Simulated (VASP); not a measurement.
# RbLuO2 (R-3m) in VASP: single point with r2SCAN

Aim: the single point of RbLuO2 with r2SCAN.

Program: VASP 6.6.1. These are calculated values, not measurements. Logs are shortened: lines on timing, memory, paths and dates and some standing lists are left out, and cuts for length are marked.

## 1. The cell of the first run

Symmetry: R-3m, No. 166, trigonal system. Conventional cell: a = 3.400 Å, b = 3.400 Å, c = 19.463 Å, α = 90.00°, β = 90.00°, γ = 120.00°. Within 3.8 Å of Rb (site symmetry -3m) lie 6 O at 2.89 Å and 6 Rb at 3.40 Å and 6 Lu at 3.79 Å. Within 3.0 Å of Lu (site symmetry -3m) lie 6 O at 2.26 Å. Within 3.0 Å of O (site symmetry 3m) lie 3 Lu at 2.26 Å and 3 Rb at 2.89 Å and 3 O at 2.99 Å.

## 2. Single point, r2SCAN

Contents of POSCAR:

```
RbLuO2
1.0
    1.7000492261      0.9815238783      6.4876042959
   -1.7000492261      0.9815238783      6.4876042959
    0.0000000000     -1.9630477566      6.4876042959
Rb Lu O
1 1 2
Direct
    0.0000000000      0.0000000000      0.0000000000
    0.5000000000      0.5000000000      0.5000000000
    0.2246091630      0.2246091630      0.2246091630
    0.7753908370      0.7753908370      0.7753908370
```

Contents of INCAR.step1:

```
SYSTEM = RbLuO2
PREC     = Accurate       ! precision mode
ENCUT    = 520            ! plane-wave cutoff, eV
ISMEAR   = -1             ! smearing method
SIGMA    = 0.1            ! smearing width, eV
LREAL    = .False.        ! projectors in reciprocal space
LASPH    = .True.         ! aspherical terms in the spheres
NELM     = 60             ! most SCF steps
NBANDS   = 31             ! bands
GGA      = PE             ! functional
ALGO     = Normal         ! electronic algorithm
EDIFF    = 1E-4           ! SCF threshold, eV
LWAVE    = .True.         ! write WAVECAR
LCHARG   = .False.        ! write CHGCAR
```

Contents of INCAR.step2:

```
SYSTEM = RbLuO2
PREC     = Accurate       ! precision mode
ENCUT    = 520            ! plane-wave cutoff, eV
EDIFF    = 1E-6           ! SCF threshold, eV
ISMEAR   = -1             ! smearing method
SIGMA    = 0.1            ! smearing width, eV
LREAL    = .False.        ! projectors in reciprocal space
LASPH    = .True.         ! aspherical terms in the spheres
NELM     = 60             ! most SCF steps
ALGO     = Normal         ! electronic algorithm
ISIF     = 2              ! what is computed and relaxed
LWAVE    = .False.        ! write WAVECAR
LCHARG   = .False.        ! write CHGCAR
METAGGA  = R2SCAN         ! meta-GGA
LMIXTAU  = .True.       
NBANDS   = 31             ! bands
ISTART   = 1
```

Contents of KPOINTS:

```
regular mesh
0
Gamma
  12 12 12
  0 0 0
```

Potentials or basis: VASP PAW PBE potentials, release 64 (Rb_sv, Lu, O).

On the command line:

```bash
> cat potpaw_PBE.64/Rb_sv/POTCAR potpaw_PBE.64/Lu/POTCAR potpaw_PBE.64/O/POTCAR > POTCAR
> cp INCAR.step1 INCAR
> mpirun -np 1 vasp_std > vasp.out
> cp INCAR.step2 INCAR
> mpirun -np 1 vasp_std > vasp.out
```

OUTCAR:

```text
SYSTEM = RbLuO2
   PREC = Accurate
   ENCUT = 520
   EDIFF = 1E-6
   ISMEAR = -1
   LREAL = .False.
   LASPH = .True.
   NELM = 60
   ISIF = 2
   METAGGA = R2SCAN
   ISTART = 1

 ion  position               nearest neighbor table
   1  0.000  0.000  0.000-   4 2.89   3 2.89   4 2.89   4 2.89   3 2.89   3 2.89   2 3.79   2 3.79
                             2 3.79   2 3.79   2 3.79   2 3.79
   2  0.500  0.500  0.500-   3 2.26   4 2.26   3 2.26   3 2.26   4 2.26   4 2.26   1 3.79   1 3.79
                             1 3.79   1 3.79   1 3.79   1 3.79
   3  0.225  0.225  0.225-   2 2.26   2 2.26   2 2.26   1 2.89   1 2.89   1 2.89
   4  0.775  0.775  0.775-   2 2.26   2 2.26   2 2.26   1 2.89   1 2.89   1 2.89

  LATTYP: Found a trigonal (rhomboedric) cell.
 ALAT       =     6.7780945696
 COS(alpha) =     0.8741834589

  Lattice vectors:

 A1 = (   1.7000492261,   0.9815238783,   6.4876042959)
 A2 = (  -1.7000492261,   0.9815238783,   6.4876042959)
 A3 = (   0.0000000000,  -1.9630477566,   6.4876042959)

Analysis of symmetry for initial positions (statically):
=====================================================================
 Subroutine PRICEL returns:
 Original cell was already a primitive cell.

 Routine SETGRP: Setting up the symmetry group for a
 trigonal (rhombohedral) supercell.

 Subroutine GETGRP returns: Found 12 space group operations
 (whereof 12 operations were pure point group operations)
 out of a pool of 12 trial point group operations.

The static configuration has the point symmetry D_3d.

Analysis of symmetry for dynamics (positions and initial velocities):
=====================================================================
 Subroutine PRICEL returns:
 Original cell was already a primitive cell.

 Routine SETGRP: Setting up the symmetry group for a
 trigonal (rhombohedral) supercell.

 Subroutine GETGRP returns: Found 12 space group operations
 (whereof 12 operations were pure point group operations)
 out of a pool of 12 trial point group operations.

The dynamic configuration has the point symmetry D_3d.

 Subroutine INISYM returns: Found 12 space group operations
 (whereof 12 operations are pure point group operations),
 and found     1 'primitive' translations

----------------------------------------------------------------------------------------

                                     Primitive cell

[... 86 lines left out ...]
   ISTART =      1    job   : 0-new  1-cont  2-samecut
   ICHARG =      0    charge: 1-file 2-atom 10-const
   ISPIN  =      1    spin polarized calculation?
   LNONCOLLINEAR =      F non collinear calculations
   LSORBIT =      F    spin-orbit coupling
   LASPH  =      T    aspherical Exc in radial PAW
   ENCUT  =  520.0 eV  38.22 Ry    6.18 a.u.  12.60 12.60 12.60*2*pi/ulx,y,z
   NELM   =     60;   NELMIN=  2; NELMDL=  0     # of ELM steps
   EDIFF  = 0.1E-05   stopping-criterion for ELM
   LREAL  =      F    real-space projection
   EDIFFG = 0.1E-04   stopping-criterion for IOM
   NSW    =      0    number of steps for IOM
   IBRION =     -1    ionic relax: 0-MD 1-quasi-New 2-CG
   NFREE  =      0    steps in history (QN), initial steepest desc. (CG)
   ISIF   =      2    stress and relaxation
   ISYM   =      2    0-nonsym 1-usesym 2-fastsym
   POTIM  = 0.5000    time-step for ionic-motion
   TEBEG  =    0.0;   TEEND  =   0.0 temperature during run
   PSTRESS=    0.0 pullay stress
   NELECT =      46.0000    total number of electrons
   NUPDOWN=      -1.0000    fix difference up-down
   EMIN   =  10.00;   EMAX   =-10.00  energy-range for DOS
   EFERMI =   0.00;   METHOD = LEGACY
   ISMEAR =    -1;   SIGMA  =   0.10  broadening in eV -4-tet -1-fermi 0-gaus
   EFERMI_NEDOS =   21; number of points for ismear=-14 and -15
   IALGO  =     38    algorithm
   IMIX   =      4    mixing-type and parameters
     AMIX     =   0.40;   BMIX     =  1.00
     AMIX_MAG =   1.60;   BMIX_MAG =  1.00
  volume/ion in A,a.u.               =      16.24       109.58
  Fermi-wavevector in a.u.,A,eV,Ry     =   1.459245  2.757573 28.972178  2.129395
  Thomas-Fermi vector in A             =   2.575834
   LORBIT       =      0    0 simple, 1 ext, 2 COOP (PROOUT), +10 PAW based schemes
   METAGGA = R2SCAN    functional components
   LHFCALC =     F    Hartree Fock is set to
   AEXX    =    0.0000 exact exchange contribution
   IVDW    =     0    specifies the selected vdW correction
   LEPSILON=     F    determine dielectric tensor
   LRPA    =     F    only Hartree local field effects (RPA)
 non-spin polarized calculation
  energy-cutoff  :      520.00
  volume of cell :       64.95
 maximum number of plane-waves:      1767
   NGX = 25   NGY = 25   NGZ = 25

 number of electron      45.9999995 magnetization

 Free energy of the ion-electron system (eV)
  ---------------------------------------------------
  ext. energy  EPLUGINS =         0.00000000
  ---------------------------------------------------
  free energy    TOTEN  =       -75.75960782 eV

  energy without entropy =      -75.75960782  energy(sigma->0) =      -75.75960782

 E-fermi :   3.1680     XC(G=0): -11.2158

 val. band max:        1.1643399974   @ k =   0.0000   0.0000   0.0000
 cond. band min:       4.9596787766   @ k =   0.5000   0.5000  -0.0000
 fundamental gap:      3.7953387792
 Fermi energy:         3.1679872980

 k-point     1 :       0.0000    0.0000    0.0000
  band No.  band energies     occupation
      1     -53.5710      2.00000
      2     -25.8999      2.00000
      3     -23.9959      2.00000
      4     -23.4056      2.00000
      5     -23.4056      2.00000
      6     -16.1049      2.00000
[... 805 lines left out ...]
     30      11.3004      0.00000
     31      11.8045      0.00000

 [... further k-points ...]
[... 5 lines left out ...]
  --------------------------------------------------------------------------------------
  -------------------------------------------------------------------------------------
  Total        0.4194220      0.4194220      0.2803670      0.0000000     -0.0000000      0.0000000
  in kB       10.3457933     10.3457933      6.9157540      0.0000000     -0.0000000      0.0000000
  external PRESSURE =       9.2024468 kB  Pullay stress =       0.0000000 kB

 VOLUME and BASIS-vectors are now :
 -----------------------------------------------------------------------------
  energy-cutoff  :      520.00
  volume of cell :       64.95
      direct lattice vectors                 reciprocal lattice vectors
     1.700049226  0.981523878  6.487604296     0.294109131  0.169803986  0.051380035
    -1.700049226  0.981523878  6.487604296    -0.294109131  0.169803986  0.051380035
     0.000000000 -1.963047757  6.487604296     0.000000000 -0.339607972  0.051380035

 POSITION                                       TOTAL-FORCE (eV/Angst)
 -----------------------------------------------------------------------------------
      0.00000      0.00000      0.00000         0.000000     -0.000000      0.000000
      0.00000      0.00000      9.73141         0.000000     -0.000000     -0.000000
      0.00000      0.00000      4.37153         0.000000      0.000000      0.085034
      0.00000      0.00000     15.09129         0.000000      0.000000     -0.085034
 -----------------------------------------------------------------------------------
    total drift:                                0.000000      0.000000      0.000000

  FREE ENERGIE OF THE ION-ELECTRON SYSTEM (eV)
  ---------------------------------------------------
  free  energy   TOTEN  =       -75.7596078202 eV

  energy  without entropy=      -75.7596078187  energy(sigma->0) =      -75.75960782
```

OUTCAR.step1:

```text
SYSTEM = RbLuO2
   PREC = Accurate
   ENCUT = 520
   ISMEAR = -1
   LREAL = .False.
   LASPH = .True.
[... 1046 lines left out ...]
      0.00000      0.00000      9.73141         0.000000     -0.000000      0.000000
      0.00000      0.00000      4.37153        -0.000000     -0.000000      0.217706
      0.00000      0.00000     15.09129        -0.000000     -0.000000     -0.217706
 -----------------------------------------------------------------------------------
    total drift:                                0.000000      0.000000      0.000000

  FREE ENERGIE OF THE ION-ELECTRON SYSTEM (eV)
  ---------------------------------------------------
  free  energy   TOTEN  =       -25.9886729858 eV

  energy  without entropy=      -25.9886729720  energy(sigma->0) =      -25.98867298
```

OSZICAR.step1:

```text
N       E                     dE             d eps       ncg     rms          rms(c)
DAV:   1     0.357547918417E+03    0.35755E+03   -0.20351E+04 17140   0.446E+03
DAV:   2     0.118945577372E+02   -0.34565E+03   -0.32151E+03 15140   0.680E+02
DAV:   3    -0.279312383785E+02   -0.39826E+02   -0.39216E+02 13991   0.138E+02
DAV:   4    -0.308460506074E+02   -0.29148E+01   -0.29030E+01 19681   0.310E+01
DAV:   5    -0.309010071719E+02   -0.54957E-01   -0.54934E-01 15365   0.370E+00    0.145E+01
DAV:   6    -0.260507058688E+02    0.48503E+01   -0.17367E+01 17699   0.538E+01    0.787E+00
DAV:   7    -0.260803758094E+02   -0.29670E-01   -0.25439E+00 17943   0.220E+01    0.484E+00
DAV:   8    -0.260388042732E+02    0.41572E-01   -0.10313E+00 19059   0.255E+01    0.168E+00
DAV:   9    -0.259816981854E+02    0.57106E-01   -0.33174E-01 20226   0.154E+01    0.554E-01
DAV:  10    -0.259881427163E+02   -0.64445E-02   -0.83921E-02 13926   0.157E+00    0.222E-01
DAV:  11    -0.259886523086E+02   -0.50959E-03   -0.22147E-03 16697   0.342E-01    0.545E-02
DAV:  12    -0.259886729858E+02   -0.20677E-04   -0.16473E-04 12174   0.780E-01
   1 F= -.25988673E+02 E0= -.25988673E+02  d E =-.138611E-07
```

Wall time 73 min (1 thread of Intel Xeon 8259CL, shared host); peak memory 0.69 GiB.

What came out:

* Free energy: -75.7596 eV
* Pressure: 0.9 GPa
* Largest force: 0.085 eV/Å
* Band gap on the k mesh: 3.80 eV (least direct gap 4.10 eV)

Forces in eV/Å, atoms in the order of the input:
```
Rb   0.000  0.000  0.000
Lu   0.000  0.000  0.000
O    0.000  0.000  0.085
O    0.000  0.000 -0.085
```

Stress tensor (GPa, compression positive):
```
1.03 0.00 0.00
0.00 1.03 0.00
0.00 0.00 0.69
```

Levels at points of the mesh, in eV from the valence-band top:
| k point | band 20 | band 21 | band 22 | band 23 | band 24 | band 25 | band 26 | band 27 |
| --- | --- | --- | --- | --- | --- | --- | --- | --- |
| (0.00, 0.00, 0.00) | -1.65 | -0.09 | 0.00 | 0.00 | 4.10 | 5.62 | 6.84 | 6.84 |
| (0.50, 0.00, 0.00) | -1.62 | -1.32 | -0.69 | -0.59 | 4.81 | 5.34 | 7.75 | 7.78 |
| (0.50, 0.50, 0.00) | -1.73 | -1.37 | -0.49 | -0.33 | 3.80 | 6.65 | 7.33 | 8.85 |
| (0.50, 0.50, 0.50) | -1.65 | -0.59 | -0.06 | -0.06 | 4.78 | 5.94 | 7.06 | 7.06 |

Caveat: the PAW data sets were made with another functional, which shifts forces and pressure a little; spin-orbit coupling is left out, which moves the levels of the heavy elements.
